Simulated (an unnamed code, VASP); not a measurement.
# TiAl in two plane-wave programs, part 2 of 2

Aim: how closely do two programs agree when they are given the same cell, functional and k mesh? The cell is taken from a series of runs on this material, whose earlier steps may have relaxed, scaled, displaced or heated it; both programs get it as it stands.

VASP 6.6.1 and the unnamed code.

So far: Set-up; VASP: zone-centre phonons, PBEsol.

**3. The unnamed code: zone-centre phonons, PBEsol**

Level of this step: the unnamed code beside VASP: Kohn-Sham DFT, plane waves, PBEsol (unnamed code).

The unnamed code runs on its default PAW (the set named soft_2) files.

The same cell, functional, mesh and smearing now go to the unnamed code, which takes its cutoff from its data sets.

Input file input.yaml:

```yaml
crystal:
  lattice:
    - [2.846335142, 0.0, 0.0]
    - [-1.423167571, 2.4649985407, 0.0]
    - [0.0, 0.0, 4.6209397166]
  atoms:
    - { symbol: Ti, position: [0.0, 0.0, 0.0] }
    - { symbol: Al, position: [0.3333333333, 0.6666666667, 0.5] }
kpoints:
  mp_grid: { grid: [18, 18, 8] }
hamiltonian:
  xc: pbesol
scf:
  occupations: { method: methfessel_paxton, width: 0.15 }
output:
  eigenvalues: true
phonons:
  method: dfpt
  qmesh: [6, 6, 4]
  temperatures: { t_max: 1000, t_step: 50 }
  qpath:
    path:
      - [[0.0, 0.0, 0.0], [0.5, 0.0, 0.0], [0.33333333, 0.33333333, 0.0], [0.0, 0.0, 0.0], [0.0, 0.0, 0.5], [0.5, 0.0, 0.5], [0.33333333, 0.33333333, 0.5], [0.0, 0.0, 0.5]]
      - [[0.5, 0.0, 0.5], [0.5, 0.0, 0.0]]
      - [[0.33333333, 0.33333333, 0.5], [0.33333333, 0.33333333, 0.0]]
    npoints: 10
```

On the command line:

```bash
$ dft run input.yaml --threads 4 --pin off --max-ram 7168MiB --backend cpu --events-out ev --progress --plain --runs-dir out
```

Numbers of over 12 decimals in the logs are rounded to 6 here.

What it wrote:

```text
Engine: dft, aarch64-unknown-linux-gnu
Pseudopotentials: kind: paw
Pseudopotential: Ti, paw, valence charge 12, recommended cutoff 420 eV (normal), Ti.paw
Pseudopotential: Al, paw, valence charge 3, recommended cutoff 420 eV (normal), Al.paw
Functional definition: PBEsol
  exchange = pbesol_x
  correlation = pbesol_c
Crystal: 2 atoms, lattice volume = 32.421 Å³
Basis set: ecut = 420 eV, 627 PW (Γ), exchange–correlation on 40×40×64 points (8 copies of the dense FFT grid, shifted against one another)
Bands: 12, of which v1, the nominal top of the filled ones, is band 8 counted from 1 (7 counted from 0)
Symmetry: 12 space group operations
k-points: 185 of 2592 (time reversal used)
Non-local potential: Ti, projectors of the file, l = 0: 3, l = 1: 2, l = 2: 3, l = 3: 1
Non-local potential: Al, projectors of the file, l = 0: 2, l = 1: 2, l = 2: 1
PAW form: soft (Blöchl's): semilocal exchange-correlation on the pseudo side does not see the compensation charge
PAW frozen core: Ti, regenerated for the run's functional, and the local potential with it (the file was generated under x = pbe(κ = 0.804, μ = 0.219515), c = pbe(β = 0.066725))
PAW frozen core: Al, regenerated for the run's functional, and the local potential with it (the file was generated under x = pbe(κ = 0.804, μ = 0.219515), c = pbe(β = 0.066725))
PAW one-centre angular grid: Ti, 590 points (default); XC on 64 Gauss nodes
PAW one-centre angular grid: Al, 110 points (default); XC on 64 Gauss nodes
Initial density: superposition of atomic densities (neutral atoms: chi_scale 0, normalization atom), corrected by the library's trained network
Initial wavefunctions: pseudopotential atomic-orbital guess
Functional: x = pbesol(κ = 0.804, μ = 0.123457), c = pbesol(β = 0.046)
SCF iter   1: F=—  HF=-2998.957321 eV  |F-HF|=—  |Δ(HF+E_count)|=         —  Δρ=9.39e-3  dr2=3.92e-2  ethr=1.77e-3  ⟨swp⟩=5.0  Hψ=11201  notcnv=0
preconditioner: auto → none  [metal: Δε(μ)=0.003 eV  Ē_g=5.261 eV  σ=0.150 eV  W_gap=0.01  n_scr=2 (ndim 8)  ℏωp=17.3 eV  f_vac=0.000  D(μ)=2.65/eV (n_scr^D=34)  sad-step TF]
SCF iter   2: F=—  HF=-2998.952439 eV  |F-HF|=—  |Δ(HF+E_count)|=   4.88e-3  S|Δr|=    0.00e0  Δρ=5.70e-3  dr2=1.78e-2  ethr=2.61e-4  ⟨swp⟩=1.0  Hψ=3700  notcnv=0
SCF iter   3: F=—  HF=-2998.949419 eV  |F-HF|=—  |Δ(HF+E_count)|=   3.02e-3  S|Δr|=    0.00e0  Δρ=1.08e-3  dr2=8.01e-4  ethr=1.19e-4  ⟨swp⟩=1.9  Hψ=2475  notcnv=0
SCF iter   4: F=—  HF=-2998.949207 eV  |F-HF|=—  |Δ(HF+E_count)|=   2.12e-4  S|Δr|=    0.00e0  Δρ=2.61e-4  dr2=1.02e-5  ethr=5.34e-6  ⟨swp⟩=2.2  Hψ=2976  notcnv=0
SCF iter   5: F=—  HF=-2998.949205 eV  |F-HF|=—  |Δ(HF+E_count)|=   2.09e-6  S|Δr|=    0.00e0  Δρ=3.30e-5  dr2=2.82e-7  ethr=6.80e-8  ⟨swp⟩=2.1  Hψ=3351  notcnv=0
SCF iter   6: F=—  HF=-2998.949204 eV  |F-HF|=—  |Δ(HF+E_count)|=   1.18e-6  S|Δr|=    0.00e0  Δρ=4.41e-6  dr2=5.16e-9  ethr=1.88e-9  ⟨swp⟩=2.1  Hψ=2709  notcnv=0
SCF iter   7: F=—  HF=-2998.949204 eV  |F-HF|=—  |Δ(HF+E_count)|=  2.15e-10  S|Δr|=    0.00e0  Δρ=3.09e-7  dr2=3.04e-11  ethr=3.44e-11  ⟨swp⟩=2.3  Hψ=2894  notcnv=0
SCF iter   8: F=-2998.949204 eV  HF=-2998.949204 eV  |F-HF|=0.00e0  |Δ(HF+E_count)|=  2.27e-12  S|Δr|=    0.00e0  Δρ=4.61e-8  dr2=3.16e-13  ethr=1.00e-12  ⟨swp⟩=5.3  Hψ=7856  notcnv=0
SCF 1 converged in 8 iterations: F = -2998.949204 eV  dr2 = 3.16e-13
  greatest PAW one-centre occupation: 0.999 electrons in one spin orbital (limit 2), on the Ti atom at site 0 (counted from 0), in its partial waves of l = 0
phonons: the bands overlap, so this run is a metal and interpolates without the dipole-dipole term. If the crystal is really an insulator or semiconductor, its LO-TO splitting is missing
NSCF: frozen V_eff on 185 k-points
NSCF: frozen V_eff on 455 k-points
DFPT response loops at q = (0, 0, 0) (fractional): preconditioner auto → Kerker (q_TF=auto, 2.399 Å⁻¹) (partly filled bands, converged f_vac=0.000); β = 1.00, the filter's whole step (`scf.mixing.beta` (0.50) is not read by the response loops under this deck's `scf.mixing.preconditioner`; to damp them name `kerker` or `kerker_dos`, under which they read `scf.mixing.beta`, and type it under 1.00, their step now; both keys bind the ground state too); Broyden in place of MSR1
NSCF: frozen V_eff on 1456 k-points
DFPT response loops at q = (0, 0, 0.25) (fractional): mixed as the last ones told, above
NSCF: frozen V_eff on 910 k-points
DFPT response loops at q = (0, 0, -0.5) (fractional): mixed as the last ones told, above
NSCF: frozen V_eff on 1710 k-points
DFPT response loops at q = (0, 0.166667, 0) (fractional): mixed as the last ones told, above
NSCF: frozen V_eff on 2736 k-points
DFPT response loops at q = (0, 0.166667, 0.25) (fractional): mixed as the last ones told, above
NSCF: frozen V_eff on 1710 k-points
DFPT response loops at q = (0, 0.166667, -0.5) (fractional): mixed as the last ones told, above
NSCF: frozen V_eff on 1710 k-points
DFPT response loops at q = (0, 0.333333, 0) (fractional): mixed as the last ones told, above
NSCF: frozen V_eff on 2736 k-points
DFPT response loops at q = (0, 0.333333, 0.25) (fractional): mixed as the last ones told, above
NSCF: frozen V_eff on 1710 k-points
DFPT response loops at q = (0, 0.333333, -0.5) (fractional): mixed as the last ones told, above
[...]
E_paw        = -1477.473418  (= ΣΔE_a)
  E_vpaw       = -174.365944  (= ΣTr[D̂ρ^β])
  E_aug_tail   = 0.000112  (compensation charges beyond the density's cutoff)
  E_ewald      = -1052.619482
  E_core_change = 0.158523  (= ΣΔE_core)
  E_smearing   = -0.001693  (= −TS)
  E_closure    = 0.000000  (closes the sum)
  Σ components = -2998.949204   (vs F -2998.949204, Δ=0.00e0)
--- Band table (eV; the first three rows and the last of 185) ---
  k-point 0: bands = [... 4 lower, 1.6717, 8.3959, 8.9079, 12.0195, 12.0195, 13.5549, 13.5549, 14.8068]
  k-point 1: bands = [... 4 lower, 1.7727, 7.6182, 9.4740, 12.0215, 12.0215, 13.5427, 13.5427, 15.1373]
  k-point 2: bands = [... 4 lower, 2.0522, 6.6013, 9.9555, 12.0262, 12.0262, 13.5135, 13.5135, 16.0091]
  k-point 184: bands = [... 4 lower, 8.6391, 8.7327, 10.0236, 10.0806, 10.7110, 11.9878, 14.0986, 15.3758]
--- Phonons (Γ-DFPT): 4 representative perturbations + reference (Σ response iterations 12) ---
  ASR residual: 3.795e-5 → 0.000e0 eV/Å²; symmetrization residual: 5.800e-6 eV/Å²
  ASR residual per site (eV/Å²): 1.41e-5 3.80e-5
  Γ frequencies (cm⁻¹): 0.00 0.00 0.00 182.11 182.11 342.39
--- Phonons (arbitrary-q DFPT): 21 irreducible q on the 6×6×4 mesh ---
  q = [0.0000, 0.0000, 0.0000] (star 1, of the zone-centre solve; hermiticity 1.56e-6, symmetrization 7.96e-13): -0.00 -0.00 0.00 182.11 182.11 342.39
  q = [0.0000, 0.0000, 0.2500] (star 2, 4 solved perturbations in 2048 linear systems a pass and spin channel, the states on 728 of 2592 k-point pairs; hermiticity 9.48e-7, symmetrization 7.43e-13): 77.03 77.03 135.38 171.19 171.19 317.75
  q = [0.0000, 0.0000, -0.5000] (star 1, 4 solved perturbations in 1280 linear systems a pass and spin channel, the states on 455 of 2592 k-point pairs; hermiticity 2.02e-8, symmetrization 2.45e-8): 130.52 130.52 143.32 143.32 218.92 279.01
  q = [0.0000, 0.1667, 0.0000] (star 6, 6 solved perturbations on 855 of 2592 k-point pairs; hermiticity 1.23e-6, symmetrization 1.40e-14): 25.11 91.32 127.54 197.89 219.30 329.86
  q = [0.0000, 0.1667, 0.2500] (star 12, 6 solved perturbations on 1368 of 2592 k-point pairs; hermiticity 1.21e-6, symmetrization 7.60e-14): 94.57 109.77 182.47 187.24 208.65 314.90
  q = [0.0000, 0.1667, -0.5000] (star 6, 6 solved perturbations on 855 of 2592 k-point pairs; hermiticity 9.54e-7, symmetrization 3.84e-7): 147.80 155.57 160.09 182.93 232.26 290.71
  q = [0.0000, 0.3333, 0.0000] (star 6, 6 solved perturbations on 855 of 2592 k-point pairs; hermiticity 1.31e-6, symmetrization 1.14e-7): 90.87 166.34 198.04 223.79 268.35 316.04
  q = [0.0000, 0.3333, 0.2500] (star 12, 6 solved perturbations on 1368 of 2592 k-point pairs; hermiticity 1.35e-6, symmetrization 3.44e-7): 128.54 157.53 208.46 212.06 267.30 313.96
  q = [0.0000, 0.3333, -0.5000] (star 6, 6 solved perturbations on 855 of 2592 k-point pairs; hermiticity 1.23e-6, symmetrization 2.49e-7): 164.74 173.47 184.39 210.16 283.19 305.19
  q = [0.0000, -0.5000, 0.0000] (star 3, 6 solved perturbations on 455 of 2592 k-point pairs; hermiticity 6.21e-4, symmetrization 5.17e-6): 71.95 97.29 202.33 233.35 289.01 306.40
  q = [0.0000, -0.5000, 0.2500] (star 6, 6 solved perturbations on 728 of 2592 k-point pairs; hermiticity 2.76e-4, symmetrization 3.47e-6): 73.03 135.69 216.80 221.54 289.74 307.30
  q = [0.0000, -0.5000, -0.5000] (star 3, 6 solved perturbations on 455 of 2592 k-point pairs; hermiticity 1.41e-4, symmetrization 1.52e-6): 70.79 186.39 193.17 222.07 298.23 307.31
  q = [0.1667, 0.1667, 0.0000] (star 6, 4 solved perturbations in 4950 linear systems a pass and spin channel, the states on 1620 of 2592 k-point pairs; hermiticity 9.15e-7, symmetrization 1.54e-11): 120.66 152.48 173.28 228.51 255.35 320.62
  q = [0.1667, 0.1667, 0.2500] (star 12, 4 solved perturbations in 7920 linear systems a pass and spin channel, the states on 2592 of 2592 k-point pairs; hermiticity 9.51e-7, symmetrization 3.50e-11): 136.50 143.36 214.31 216.94 250.46 318.10
  q = [0.1667, 0.1667, -0.5000] (star 6, 4 solved perturbations in 4950 linear systems a pass and spin channel, the states on 1620 of 2592 k-point pairs; hermiticity 2.20e-6, symmetrization 2.24e-7): 151.43 172.25 188.80 220.19 272.27 305.96
  q = [0.1667, 0.3333, 0.0000] (star 12, 6 solved perturbations on 1620 of 2592 k-point pairs; hermiticity 1.01e-6, symmetrization 2.08e-14): 152.03 163.64 217.03 237.27 284.39 303.54
  q = [0.1667, 0.3333, 0.2500] (star 24, 6 solved perturbations on 2592 of 2592 k-point pairs: no pair is spared here; hermiticity 1.09e-6, symmetrization 0.00e0): 145.43 157.18 214.20 245.73 289.27 309.70
  q = [0.1667, 0.3333, -0.5000] (star 12, 6 solved perturbations on 1620 of 2592 k-point pairs; hermiticity 1.14e-6, symmetrization 5.71e-8): 140.57 178.94 186.27 254.47 306.54 307.86
  q = [0.3333, 0.3333, 0.0000] (star 2, 4 solved perturbations in 2350 linear systems a pass and spin channel, the states on 855 of 2592 k-point pairs; hermiticity 1.16e-4, symmetrization 1.08e-5): 98.99 156.01 254.80 261.92 279.05 282.13
  q = [0.3333, 0.3333, 0.2500] (star 4, 4 solved perturbations in 3760 linear systems a pass and spin channel, the states on 1368 of 2592 k-point pairs; hermiticity 8.42e-5, symmetrization 1.11e-5): 102.13 134.77 200.84 283.98 295.96 301.25
  q = [0.3333, 0.3333, -0.5000] (star 2, 4 solved perturbations in 2350 linear systems a pass and spin channel, the states on 855 of 2592 k-point pairs; hermiticity 4.65e-5, symmetrization 7.59e-6): 98.65 120.61 163.61 287.25 306.46 313.33
  sum rule: each row above includes the acoustic sum rule's correction from the zone centre's row sums; it moved no ω² by more than (0.62 cm⁻¹)²
  mesh force constants: q→R imaginary residual 8.37e-19; ASR residual 3.795e-5 → 0.000e0 eV/Å²; symmetrization residual 8.882e-15 eV/Å²
  interpolated dispersion: 93 rows × 6 modes
  density of states and harmonic sums: on the 30×30×16 q-mesh, interpolated from the force constants of a 6×6×4 supercell (no non-analytic term)
  largest difference from the sums on the solved wave vectors: F 3.00e-3 eV, S 4.77e-6 and C_V 1.78e-6 eV/K
  zero-point energy: 0.078607 eV/cell   skipped modes (ω ≤ 0): 3   left out of the sums: 3.47e-5 of the cell's modes: C_V's classical limit lies that fraction below 3 k_B per atom; for a crystal, a wire or a layer, F and S can be off by more, and a phonons.interpolated_qmesh denser along its periods is the remedy for the sampling
[key lines of the parts left out:]
SCF converged after 8 iterations
Free energy (F): -2998.949204 eV
Fermi energy:    10.703161 eV
```

It took 11 min on 4 threads of Arm Neoverse V2, shared host; peak memory 2.5 GiB.

**4. Comparison**

Known differences besides the potentials themselves: VASP's run holds the zone centre alone; the cutoff is 420 eV in the unnamed code and 500 eV in VASP; the unnamed code makes its cores anew for this functional, VASP keeps those of its PBE data sets. Total energies have different zeros and are not compared.

Compared:

| quantity | unnamed code | VASP | difference |
| --- | --- | --- | --- |
| optical mode 1 to 2 (cm⁻¹) | 182.1 | 182.2 | -0.04 % |
| optical mode 3 (cm⁻¹) | 342.4 | 343.2 | -0.23 % |

Modes are paired by rising frequency, not by their patterns, so a pair may set unlike modes beside each other; they are those without the splitting of longitudinal modes.

**5. Outcome**

```yaml
r_m_s_difference_of_the_optical_zone_centre_modes_each_program_s_sorted_by_frequency_zone_centre_phonons_pbesol: 0.45 cm⁻¹
```

**Reading.** The r.m.s. difference of the optical zone-centre modes, each program's sorted by frequency is 0.45 cm⁻¹ (zone-centre phonons, PBEsol). Such differences can come from data sets, numerical settings and the points named under the comparisons, not from the functional's error against experiment.

[Lines on the potential files, build, host, timing and source positions are cut from VASP's logs without a mark.]

[Logs are printed without paths, hosts, clocks, repeated set-up lines and the standing remarks that a program may print on its own settings, such as how far it seeks lower states.]

[Hosts, paths, dates, database ids (printed as entryN), source tags and the programs' standing remarks are cut or masked in the printed files.]

[VASP runs that did not converge can be left out without a line of their own.]
